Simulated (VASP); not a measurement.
# CsGdO3 (Pm-3m) in VASP: a series of runs, part 2 of 2

VASP 6.6.1. The steps go on from the part before.

**3. Single point, PBEsol+U, collinear spin, ferromagnetic start**

Contents of INCAR:

```
PREC     = Accurate       # precision mode
ENCUT    = 520            # plane-wave cutoff, eV
EDIFF    = 1E-7           # SCF threshold, eV
ISMEAR   = -1             # smearing method
SIGMA    = 0.05           # smearing width, eV
LREAL    = F              # projectors in reciprocal space
LASPH    = T              # aspherical terms in the spheres
NELM     = 150            # most SCF steps
ALGO     = Normal         # electronic algorithm
ISIF     = 2              # what is computed and relaxed
LWAVE    = F              # write WAVECAR
LCHARG   = F              # write CHGCAR
ISPIN    = 2              # spin polarisation
MAGMOM   = 0 4.9 0 0 0    # initial moments
LORBIT   = 11             # projections on sites
LMAXMIX  = 6              # l up to which the mixer works
LDAU     = T              # DFT+U
LDAUTYPE = 2            
LDAUL    = -1 3 -1        # shell
LDAUU    = 0 8 0          # U, eV
LDAUJ    = 0 0 0        
LDAUPRINT= 1            
GGA      = PS             # functional
NBANDS   = 34             # bands
```

Contents of KPOINTS:

```
Automatic mesh
0
Gamma
  5 5 5
```

Contents of POSCAR:

```
CsGdO3
1.0
    4.5454550000      0.0000000000      0.0000000000
    0.0000000000      4.5454550000      0.0000000000
    0.0000000000      0.0000000000      4.5454550000
Cs Gd O
1 1 3
Direct
    0.0000000000      0.0000000000      0.0000000000
    0.5000000000      0.5000000000      0.5000000000
    0.5000000000      0.5000000000      0.0000000000
    0.5000000000      0.0000000000      0.5000000000
    0.0000000000      0.5000000000      0.5000000000
```

Potentials or basis: VASP PAW PBE potentials, release 64 (Cs_sv, Gd, O).

Launch:

```console
$ cat potpaw_PBE.64/Cs_sv/POTCAR potpaw_PBE.64/Gd/POTCAR potpaw_PBE.64/O/POTCAR > POTCAR
$ mpirun -np 1 vasp_std > vasp.out
```

OUTCAR:

```text
PREC = Accurate
   ENCUT = 520
   EDIFF = 1E-7
   ISMEAR = -1
   LREAL = F
   LASPH = T
   NELM = 150
   ISIF = 2
   ISPIN = 2
   LORBIT = 11
   GGA = PS

 ion  position               nearest neighbor table
   1  0.000  0.000  0.000-
   2  0.500  0.500  0.500-   3 2.27   4 2.27   5 2.27   3 2.27   4 2.27   5 2.27
   3  0.500  0.500  0.000-   2 2.27   2 2.27
   4  0.500  0.000  0.500-   2 2.27   2 2.27
   5  0.000  0.500  0.500-   2 2.27   2 2.27

  LATTYP: Found a simple cubic cell.
 ALAT       =     4.5454550000

  Lattice vectors:

 A1 = (   4.5454550000,   0.0000000000,   0.0000000000)
 A2 = (   0.0000000000,   4.5454550000,   0.0000000000)
 A3 = (   0.0000000000,   0.0000000000,   4.5454550000)

Analysis of symmetry for initial positions (statically):
=====================================================================
 Subroutine PRICEL returns:
 Original cell was already a primitive cell.

 Routine SETGRP: Setting up the symmetry group for a
 simple cubic supercell.

 Subroutine GETGRP returns: Found 48 space group operations
 (whereof 48 operations were pure point group operations)
 out of a pool of 48 trial point group operations.

The static configuration has the point symmetry O_h .

Analysis of symmetry for dynamics (positions and initial velocities):
=====================================================================
 Subroutine PRICEL returns:
 Original cell was already a primitive cell.

 Routine SETGRP: Setting up the symmetry group for a
 simple cubic supercell.

 Subroutine GETGRP returns: Found 48 space group operations
 (whereof 48 operations were pure point group operations)
 out of a pool of 48 trial point group operations.

The dynamic configuration has the point symmetry O_h .

Analysis of structural, dynamic, and magnetic symmetry:
=====================================================================
 Subroutine PRICEL returns:
 Original cell was already a primitive cell.

 Routine SETGRP: Setting up the symmetry group for a
 simple cubic supercell.

 Subroutine GETGRP returns: Found 48 space group operations
 (whereof 48 operations were pure point group operations)
[... 165 lines left out ...]
  o =  0.0160  v =  0.0000  0.0000  0.0000  0.0000  0.0000  0.0000  0.0000  0.0000  0.0000 -0.0000  1.0000 -0.0000  0.0000  0.0000      0.0000  0.0000  0.0000  0.0000  0.0000  0.0000  0.0000  0.0000  0.0000  0.0000  0.0000  0.0000  0.0000  0.0000
  o =  0.0160  v =  0.0000  0.0000  0.0000  0.0000  0.0000  0.0000  0.0000  0.0000  0.0000  0.0000  0.0000  0.6124 -0.0000 -0.7906      0.0000  0.0000  0.0000  0.0000  0.0000  0.0000  0.0000  0.0000  0.0000  0.0000  0.0000  0.0000  0.0000  0.0000
  o =  0.0160  v =  0.0000  0.0000  0.0000  0.0000  0.0000  0.0000  0.0000  0.7906  0.0000  0.6124 -0.0000 -0.0000  0.0000  0.0000      0.0000  0.0000  0.0000  0.0000  0.0000  0.0000  0.0000  0.0000  0.0000  0.0000  0.0000  0.0000  0.0000  0.0000
  o =  0.9904  v = -0.0000 -0.0000 -0.0000  1.0000 -0.0000  0.0000  0.0000  0.0000  0.0000  0.0000  0.0000  0.0000  0.0000  0.0000      0.0000  0.0000  0.0000  0.0000  0.0000  0.0000  0.0000  0.0000  0.0000  0.0000  0.0000  0.0000  0.0000  0.0000
  o =  0.9904  v = -0.7906  0.0000 -0.6124 -0.0000  0.0004 -0.0000 -0.0005  0.0000  0.0000  0.0000  0.0000  0.0000  0.0000  0.0000      0.0000  0.0000  0.0000  0.0000  0.0000  0.0000  0.0000  0.0000  0.0000  0.0000  0.0000  0.0000  0.0000  0.0000
  o =  0.9904  v = -0.0005  0.0000 -0.0004 -0.0000 -0.6124  0.0000  0.7906  0.0000  0.0000  0.0000  0.0000  0.0000  0.0000  0.0000      0.0000  0.0000  0.0000  0.0000  0.0000  0.0000  0.0000  0.0000  0.0000  0.0000  0.0000  0.0000  0.0000  0.0000
  o =  0.9905  v =  0.0000  1.0000  0.0000  0.0000 -0.0000  0.0000 -0.0000  0.0000  0.0000  0.0000  0.0000  0.0000  0.0000  0.0000      0.0000  0.0000  0.0000  0.0000  0.0000  0.0000  0.0000  0.0000  0.0000  0.0000  0.0000  0.0000  0.0000  0.0000
  o =  0.9924  v =  0.6124 -0.0000 -0.7906 -0.0000 -0.0000  0.0000 -0.0000  0.0000  0.0000  0.0000  0.0000  0.0000  0.0000  0.0000      0.0000  0.0000  0.0000  0.0000  0.0000  0.0000  0.0000  0.0000  0.0000  0.0000  0.0000  0.0000  0.0000  0.0000
  o =  0.9924  v =  0.0000  0.0000 -0.0000 -0.0000  0.7906  0.0002  0.6124  0.0000  0.0000  0.0000  0.0000  0.0000  0.0000  0.0000      0.0000  0.0000  0.0000  0.0000  0.0000  0.0000  0.0000  0.0000  0.0000  0.0000  0.0000  0.0000  0.0000  0.0000
  o =  0.9924  v = -0.0000 -0.0000  0.0000 -0.0000 -0.0001  1.0000 -0.0001  0.0000  0.0000  0.0000  0.0000  0.0000  0.0000  0.0000      0.0000  0.0000  0.0000  0.0000  0.0000  0.0000  0.0000  0.0000  0.0000  0.0000  0.0000  0.0000  0.0000  0.0000

 number of electron      45.0000010 magnetization       5.0000001

 Free energy of the ion-electron system (eV)
  ---------------------------------------------------
  ext. energy  EPLUGINS =         0.00000000
  ---------------------------------------------------
  free energy    TOTEN  =       -37.31898608 eV

  energy without entropy =      -37.27263803  energy(sigma->0) =      -37.29581205

 E-fermi :   0.2408     XC(G=0): -10.0068

 val. band max:        0.2401316674   @ k =   0.2000   0.2000   0.2000
 cond. band min:       0.2701080342   @ k =   0.2000   0.2000   0.2000
 fundamental gap:      0.0299763668
 Fermi energy:         0.2407834031

 spin component 1

 k-point     1 :       0.0000    0.0000    0.0000
  band No.  band energies     occupation
      1     -41.7531      1.00000
      2     -19.3158      1.00000
      3     -19.3158      1.00000
      4     -19.3158      1.00000
      5     -18.7304      1.00000
      6     -15.0061      1.00000
[... 359 lines left out ...]
     33       8.6803      0.00000
     34      10.5901      0.00000
 Fermi energy:         0.2407834031

 spin component 2

 k-point     1 :       0.0000    0.0000    0.0000
  band No.  band energies     occupation
      1     -38.6500      1.00000
      2     -18.7629      1.00000
      3     -17.2192      1.00000
      4     -17.2192      1.00000
      5     -17.2192      1.00000
      6     -15.9617      1.00000
[... 359 lines left out ...]
     33       9.0475      0.00000
     34      10.5903      0.00000

------------------------ aborting loop because EDIFF is reached ----------------------------------------

  FORCE on cell =-STRESS in cart. coord.  units (eV):
  Direction    XX          YY          ZZ          XY          YZ          ZX
  --------------------------------------------------------------------------------------
  -------------------------------------------------------------------------------------
  Total       -0.1489891     -0.1489891     -0.1489891      0.0000000      0.0000000      0.0000000
  in kB       -2.5417507     -2.5417507     -2.5417507      0.0000000      0.0000000      0.0000000
  external PRESSURE =      -2.5417507 kB  Pullay stress =       0.0000000 kB

 VOLUME and BASIS-vectors are now :
 -----------------------------------------------------------------------------
  energy-cutoff  :      520.00
  volume of cell :       93.91
      direct lattice vectors                 reciprocal lattice vectors
     4.545455000  0.000000000  0.000000000     0.219999978  0.000000000  0.000000000
     0.000000000  4.545455000  0.000000000     0.000000000  0.219999978  0.000000000
     0.000000000  0.000000000  4.545455000     0.000000000  0.000000000  0.219999978

 POSITION                                       TOTAL-FORCE (eV/Angst)
 -----------------------------------------------------------------------------------
      0.00000      0.00000      0.00000         0.000000      0.000000      0.000000
      2.27273      2.27273      2.27273         0.000000      0.000000      0.000000
      2.27273      2.27273      0.00000         0.000000      0.000000      0.000000
      2.27273      0.00000      2.27273         0.000000      0.000000      0.000000
      0.00000      2.27273      2.27273         0.000000      0.000000      0.000000
 -----------------------------------------------------------------------------------
    total drift:                                0.000000      0.000000      0.000000

  FREE ENERGIE OF THE ION-ELECTRON SYSTEM (eV)
  ---------------------------------------------------
  free  energy   TOTEN  =       -37.3189860771 eV

  energy  without entropy=      -37.2726380304  energy(sigma->0) =      -37.29581205

 total charge

# of ion       s       p       d       f       tot
--------------------------------------------------
    1        1.847   4.688   0.048   0.000   6.583
    2        2.037   5.651   0.517   6.991  15.196
    3        1.578   3.286   0.000   0.000   4.865
    4        1.578   3.286   0.000   0.000   4.865
    5        1.578   3.286   0.000   0.000   4.865
--------------------------------------------------
tot          8.619  20.198   0.566   6.991  36.373

 magnetization (x)

# of ion       s       p       d       f       tot
--------------------------------------------------
    1        0.001  -0.018   0.005   0.000  -0.013
    2       -0.000  -0.100   0.079   6.873   6.853
    3       -0.009  -0.561   0.000   0.000  -0.570
    4       -0.009  -0.561   0.000   0.000  -0.570
    5       -0.009  -0.561   0.000   0.000  -0.570
--------------------------------------------------
tot         -0.026  -1.801   0.084   6.873   5.130
```

It took 5.8 min on 1 thread of Intel Xeon Platinum 8488C (Sapphire Rapids), shared host; peak memory 0.28 GiB.

Results:

```yaml
Free_energy: -37.3190 eV
Pressure: -0.3 GPa
Band_gap_on_the_k_mesh: zero (filled and empty bands overlap)
Net_moment: 5.00 μB per cell
Site_moments: Cs -0.01; Gd +6.85; O -0.57 μB
Valence_electrons_inside_the_program's_atomic_spheres: Cs 6.58; Gd 15.20; O 4.87
```

Eigenvalues of the final occupation matrices:
```csv
site,spin,trace,eigenvalues
site 2 f,1,6.94,0.99 0.99 0.99 0.99 0.99 0.99 0.99
site 2 f,2,0.06,0.00 0.00 0.00 0.00 0.02 0.02 0.02
```

Caveat: the PAW data sets were made with another functional, which shifts forces and pressure a little; spin-orbit coupling is left out, which moves the levels of the heavy elements; a cell with one magnetic atom can't hold antiferromagnetic order, which such compounds often take. The state reached can hang on the start; a lower one may exist.

The gap in the log of VASP goes by the Fermi energy; the results here count the filled bands.